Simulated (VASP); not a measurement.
# Al in VASP: relaxation of the atoms with PBE+D3(BJ)

Aim: the relaxation of the atoms of Al with PBE+D3(BJ).

Program: VASP 6.6.1. These are calculated values, not measurements. Logs are shortened: lines on timing, memory, paths and dates and some standing lists are left out, and cuts for length are marked.

## (1) The cell of the first run

The cell holds a slab with vacuum, 8 atoms: a = 2.814 Å, b = 2.814 Å, c = 30.172 Å, α = 90.00°, β = 90.00°, γ = 120.00°.

## (2) Relaxation of the atoms, PBE+D3(BJ)

File INCAR:

```
PREC = Accurate
ENCUT = 520
EDIFF = 1E-7
ISMEAR = 0
SIGMA = 0.1
LREAL = False
LASPH = True
NELM = 80
ALGO = Normal
ISIF = 2
LWAVE = False
LCHARG = False
LDIPOL = True
IDIPOL = 3
DIPOL = 0.5 0.5 0.500
GGA = PE
IVDW = 12
IBRION = 2
NSW = 70
EDIFFG = -0.03
```

File KPOINTS:

```
Automatic mesh
0
Gamma
  12 12 1
```

File POSCAR:

```
Al
1.0
    2.8144222611      0.0000000000      0.0000000000
   -1.4072111305      2.4373611751      0.0000000000
    0.0000000000      0.0000000000     30.1718323935
Al
8
Selective dynamics
Direct
    0.3333333333      0.6666666667      0.2320044706  F F F
    0.0000000000      0.0000000000      0.3085746218  F F F
    0.6666666667      0.3333333333      0.3851447731  F F F
    0.0000000000      0.0000000000      0.4617149244  F F F
    0.3333333333      0.6666666667      0.5382850756  T T T
    0.0000000000      0.0000000000      0.6148552269  T T T
    0.6666666667      0.3333333333      0.6914253782  T T T
    0.0000000000      0.0000000000      0.7679955294  T T T
```

Potentials or basis: VASP PAW PBE potentials, release 64 (Al).

Launch:

```console
cat potpaw_PBE.64/Al/POTCAR > POTCAR
mpirun -np 1 vasp_std > vasp.out
```

OUTCAR:

```text
PREC = Accurate
   ENCUT = 520
   EDIFF = 1E-7
   ISMEAR = 0
   LREAL = False
   LASPH = True
   NELM = 80
   ISIF = 2
   GGA = PE
   IVDW = 12
   IBRION = 2
   NSW = 70
   EDIFFG = -0.03
 IVDW          = 12

 ion  position               nearest neighbor table
   1  0.333  0.667  0.232-   2 2.82   2 2.82   2 2.82
   2  0.000  0.000  0.309-   1 2.82   1 2.82   1 2.82   3 2.82   3 2.82   3 2.82
   3  0.667  0.333  0.385-   4 2.82   2 2.82   4 2.82   2 2.82   4 2.82   2 2.82
   4  0.000  0.000  0.462-   5 2.82   5 2.82   5 2.82   3 2.82   3 2.82   3 2.82
   5  0.333  0.667  0.538-   4 2.82   4 2.82   4 2.82   6 2.82   6 2.82   6 2.82
   6  0.000  0.000  0.615-   5 2.82   7 2.82   5 2.82   7 2.82   5 2.82   7 2.82
   7  0.667  0.333  0.691-   8 2.82   8 2.82   8 2.82   6 2.82   6 2.82   6 2.82
   8  0.000  0.000  0.768-   7 2.82   7 2.82   7 2.82

  LATTYP: Found a hexagonal cell.
 ALAT       =     2.8144222611
 C/A-ratio  =    10.7204355262

  Lattice vectors:

 A1 = (   2.8144222611,   0.0000000000,   0.0000000000)
 A2 = (  -1.4072111305,   2.4373611751,   0.0000000000)
 A3 = (   0.0000000000,   0.0000000000,  30.1718323935)

Analysis of symmetry for initial positions (statically):
=====================================================================
 Subroutine PRICEL returns:
 Original cell was already a primitive cell.

 Routine SETGRP: Setting up the symmetry group for a
 hexagonal supercell.

 Subroutine GETGRP returns: Found  6 space group operations
 (whereof  6 operations were pure point group operations)
 out of a pool of 24 trial point group operations.

The static configuration has the point symmetry C_3v.

Analysis of symmetry for dynamics (positions and initial velocities):
=====================================================================
 Subroutine PRICEL returns:
 Original cell was already a primitive cell.

 Routine SETGRP: Setting up the symmetry group for a
 hexagonal supercell.

 Subroutine GETGRP returns: Found  6 space group operations
 (whereof  6 operations were pure point group operations)
 out of a pool of 24 trial point group operations.

The dynamic configuration has the point symmetry C_3v.

Analysis of constrained symmetry for selective dynamics:
=====================================================================
 Subroutine PRICEL returns:
 Original cell was already a primitive cell.

 Routine SETGRP: Setting up the symmetry group for a
 hexagonal supercell.

 Subroutine GETGRP returns: Found  6 space group operations
 (whereof  6 operations were pure point group operations)
 out of a pool of 24 trial point group operations.

The constrained configuration has the point symmetry C_3v.

 Subroutine INISYM returns: Found  6 space group operations
 (whereof  6 operations are pure point group operations),
 and found     1 'primitive' translations

----------------------------------------------------------------------------------------

                                     Primitive cell

  volume of cell :     206.9716

  direct lattice vectors                    reciprocal lattice vectors
     2.814422261  0.000000000  0.000000000     0.355312710  0.205139889  0.000000000
    -1.407211130  2.437361175  0.000000000     0.000000000  0.410279777  0.000000000
     0.000000000  0.000000000 30.171832394     0.000000000  0.000000000  0.033143496

  length of vectors
     2.814422261  2.814422261 30.171832394     0.410279777  0.410279777  0.033143496

  position of ions in fractional coordinates (direct lattice)
     0.333333333  0.666666667  0.232004471
     0.000000000  0.000000000  0.308574622
     0.666666667  0.333333333  0.385144773
     0.000000000  0.000000000  0.461714924
     0.333333333  0.666666667  0.538285076
     0.000000000  0.000000000  0.614855227
     0.666666667  0.333333333  0.691425378
     0.000000000  0.000000000  0.767995529

  ion indices of the primitive-cell ions
   primitive index   ion index
                 1           1
                 2           2
                 3           3
                 4           4
                 5           5
                 6           6
                 7           7
                 8           8

----------------------------------------------------------------------------------------

 KPOINTS: Automatic mesh

Automatic generation of k-mesh.
 Grid dimensions read from file:
 generate k-points for:   12   12    1

 Generating k-lattice:

  Cartesian coordinates                     Fractional coordinates (reciprocal lattice)
     0.029609392  0.017094991  0.000000000     0.083333333 -0.000000000  0.000000000
     0.000000000  0.034189981  0.000000000     0.000000000  0.083333333  0.000000000
     0.000000000  0.000000000  0.033143496     0.000000000  0.000000000  1.000000000

  Length of vectors
     0.034189981  0.034189981  0.033143496

  Shift w.r.t. Gamma in fractional coordinates (k-lattice)
     0.000000000  0.000000000  0.000000000

 Subroutine IBZKPT returns following result:
 ===========================================

 Found     19 irreducible k-points:

 Following reciprocal coordinates:
            Coordinates               Weight
  0.000000  0.000000  0.000000      1.000000
  0.083333 -0.000000  0.000000      6.000000
  0.166667  0.000000  0.000000      6.000000
  0.250000 -0.000000  0.000000      6.000000
  0.333333 -0.000000  0.000000      6.000000
  0.416667 -0.000000  0.000000      6.000000
[... 11 lines left out ...]
  0.333333  0.250000  0.000000     12.000000
  0.333333  0.333333  0.000000      2.000000
   k-points           NKPTS =     19   k-points in BZ     NKDIM =     19   number of bands    NBANDS=     17
   number of dos      NEDOS =    301   number of ions     NIONS =      8
   total plane-waves  NPLWV = 129024
   dimension x,y,z NGX =    24 NGY =   24 NGZ =  224
   dimension x,y,z NGXF=    48 NGYF=   48 NGZF=  448
   ions per type =               8
   NGX,Y,Z   is equivalent  to a cutoff of  14.18, 14.18, 12.34 a.u.
   NGXF,Y,Z  is equivalent  to a cutoff of  28.35, 28.35, 24.68 a.u.
 SYSTEM =  unknown system
   PREC   = accura    normal or accurate (medium, high low for compatibility)
   ISTART =      0    job   : 0-new  1-cont  2-samecut
   ICHARG =      2    charge: 1-file 2-atom 10-const
   ISPIN  =      1    spin polarized calculation?
   LNONCOLLINEAR =      F non collinear calculations
   LSORBIT =      F    spin-orbit coupling
   LASPH  =      T    aspherical Exc in radial PAW
   ENCUT  =  520.0 eV  38.22 Ry    6.18 a.u.   5.23  5.23 56.10*2*pi/ulx,y,z
   NELM   =     80;   NELMIN=  2; NELMDL= -5     # of ELM steps
   EDIFF  = 0.1E-06   stopping-criterion for ELM
   LREAL  =      F    real-space projection
   EDIFFG = -.3E-01   stopping-criterion for IOM
   NSW    =     70    number of steps for IOM
   IBRION =      2    ionic relax: 0-MD 1-quasi-New 2-CG
   NFREE  =      1    steps in history (QN), initial steepest desc. (CG)
   ISIF   =      2    stress and relaxation
   ISYM   =      2    0-nonsym 1-usesym 2-fastsym
   POTIM  = 0.5000    time-step for ionic-motion
   TEBEG  =    0.0;   TEEND  =   0.0 temperature during run
   PSTRESS=    0.0 pullay stress
   NELECT =      24.0000    total number of electrons
   NUPDOWN=      -1.0000    fix difference up-down
   EMIN   =  10.00;   EMAX   =-10.00  energy-range for DOS
   EFERMI =   0.00;   METHOD = LEGACY
   ISMEAR =     0;   SIGMA  =   0.10  broadening in eV -4-tet -1-fermi 0-gaus
   EFERMI_NEDOS =   21; number of points for ismear=-14 and -15
   IALGO  =     38    algorithm
   IMIX   =      4    mixing-type and parameters
     AMIX     =   0.40;   BMIX     =  1.00
     AMIX_MAG =   1.60;   BMIX_MAG =  1.00
  volume/ion in A,a.u.               =      25.87       174.59
  Fermi-wavevector in a.u.,A,eV,Ry     =   0.798316  1.508599  8.671113  0.637309
  Thomas-Fermi vector in A             =   1.905204
   LORBIT       =      0    0 simple, 1 ext, 2 COOP (PROOUT), +10 PAW based schemes
   GGA     = PE    functional components
   LHFCALC =     F    Hartree Fock is set to
   AEXX    =    0.0000 exact exchange contribution
   IVDW    =    12    specifies the selected vdW correction
   LEPSILON=     F    determine dielectric tensor
   LRPA    =     F    only Hartree local field effects (RPA)
 conjugate gradient relaxation of ions
 non-spin polarized calculation
 Gauss-broadening in eV      SIGMA  =   0.10
  energy-cutoff  :      520.00
  volume of cell :      206.97
 maximum number of plane-waves:      5612
 NGX is ok and might be reduce to    24
   NGX = 11   NGY = 11   NGZ =113

--------------------------------------- Ionic step        1  -------------------------------------------

 number of electron      24.0000000 magnetization

 Free energy of the ion-electron system (eV)
  ---------------------------------------------------
  ext. energy  EPLUGINS =         0.00000000
  ---------------------------------------------------
  free energy    TOTEN  =       -29.15248299 eV

  energy without entropy =      -29.13986417  energy(sigma->0) =      -29.14617358

------------------------ aborting loop because EDIFF is reached ----------------------------------------

 Edisp (eV)   -2.45478

 E8    (eV) :    -1.1160
[... 169 lines left out ...]
  FREE ENERGIE OF THE ION-ELECTRON SYSTEM (eV)
  ---------------------------------------------------
  free  energy   TOTEN  =       -31.6133458919 eV

  energy  without entropy=      -31.6024001908  energy(sigma->0) =      -31.60787304

 dipolmoment           0.000000      0.000000      0.002292 electrons x Angstroem

--------------------------------------- Ionic step        5  -------------------------------------------

 number of electron      24.0000000 magnetization

------------------------ aborting loop because EDIFF is reached ----------------------------------------
[... 41 lines left out ...]
--------------------------------------- Ionic step        6  -------------------------------------------

 number of electron      24.0000000 magnetization

 dipolmoment           0.000000      0.000000     -0.001502 electrons x Angstroem

 Free energy of the ion-electron system (eV)
  ---------------------------------------------------
  ext. energy  EPLUGINS =         0.00000000
  ---------------------------------------------------
  free energy    TOTEN  =       -29.16365751 eV

  energy without entropy =      -29.15365020  energy(sigma->0) =      -29.15865385

 E-fermi :   3.5575     XC(G=0):  -6.9780

 val. band max:        3.4854634035   @ k =   0.4167   0.0833   0.0000
 cond. band min:       3.6253139812   @ k =   0.4167  -0.0000   0.0000
 fundamental gap:      0.1398505777
 Fermi energy:         3.5575244424

 k-point     1 :       0.0000    0.0000    0.0000
  band No.  band energies     occupation
      1      -7.6774      2.00000
      2      -7.3576      2.00000
      3      -6.8742      2.00000
      4      -6.1944      2.00000
      5      -5.3623      2.00000
      6      -4.3504      2.00000
[... 359 lines left out ...]
      6       0.7029      2.00000
[... 9 lines left out ...]
     16       3.2445      1.99999
     17       3.7359      0.01165

------------------------ aborting loop because EDIFF is reached ----------------------------------------

 vacuum level on the upper side and lower side of the slab       (xc-potential included)        -0.258        -0.208

 Edisp (eV)   -2.45090

 E8    (eV) :    -1.1141

  FORCE on cell =-STRESS in cart. coord.  units (eV):
  Direction    XX          YY          ZZ          XY          YZ          ZX
  --------------------------------------------------------------------------------------
  -------------------------------------------------------------------------------------
  Total      -1.21288    -1.21288     0.61006    -0.00000    -0.00000    -0.00000
  in kB      -9.38894    -9.38894     4.72250    -0.00000    -0.00000    -0.00000
  external pressure =       -4.69 kB  Pullay stress =        0.00 kB
[... 23 lines left out ...]
  FREE ENERGIE OF THE ION-ELECTRON SYSTEM (eV)
  ---------------------------------------------------
  free  energy   TOTEN  =       -31.6145559564 eV

  energy  without entropy=      -31.6045486473  energy(sigma->0) =      -31.60955230

 reached required accuracy - stopping structural energy minimisation

 vacuum level on the upper side and lower side of the slab         7.451         7.503
```

It took 10 min on 1 thread of AMD EPYC 7R43 (Zen 3), shared host; peak memory 0.38 GiB.

What came out:

```yaml
Free_energy: -31.6146 eV
Energy_gained_by_relaxing: 0.9 meV/atom
Ionic_steps: 6
Band_gap_on_the_k_mesh: zero (band 12 reaches 5.88 eV, above the bottom of band 13 at 2.62 eV)
Dispersion_energy_per_atom: -0.306 eV
```

Step by step:
```tsv
step	energy change (eV)	largest force on free atoms (eV/Å)	pressure (GPa)
1	0.0000	0.1957	-0.33
2	-0.0027	0.1453	-0.35
3	-0.0050	0.1106	-0.40
4	-0.0061	0.0686	-0.42
5	-0.0071	0.0403	-0.46
6	-0.0073	0.0143	-0.47
```

Final structure:
```
Al
1.0
     2.81442    0.00000    0.00000
    -1.40721    2.43736    0.00000
     0.00000    0.00000   30.17183
Al
8
Cartesian
  0.0000 1.6249 7.0000
  0.0000 0.0000 9.3103
  1.4072 0.8125 11.6205
  0.0000 0.0000 13.9308
  0.0000 1.6249 16.2189
  0.0000 0.0000 18.5253
  1.4072 0.8125 20.8473
  -1.4072 2.4374 23.2248
```

Levels at points of the mesh, in eV from the Fermi level:
```csv
k point,band 9,band 10,band 11,band 12,band 13,band 14
"(0.00, 0.00, 0.00)",-4.03,-2.35,-0.71,0.97,2.50,3.64
"(0.50, 0.00, 0.00)",-2.85,-2.78,-2.07,-1.73,-0.75,-0.59
```
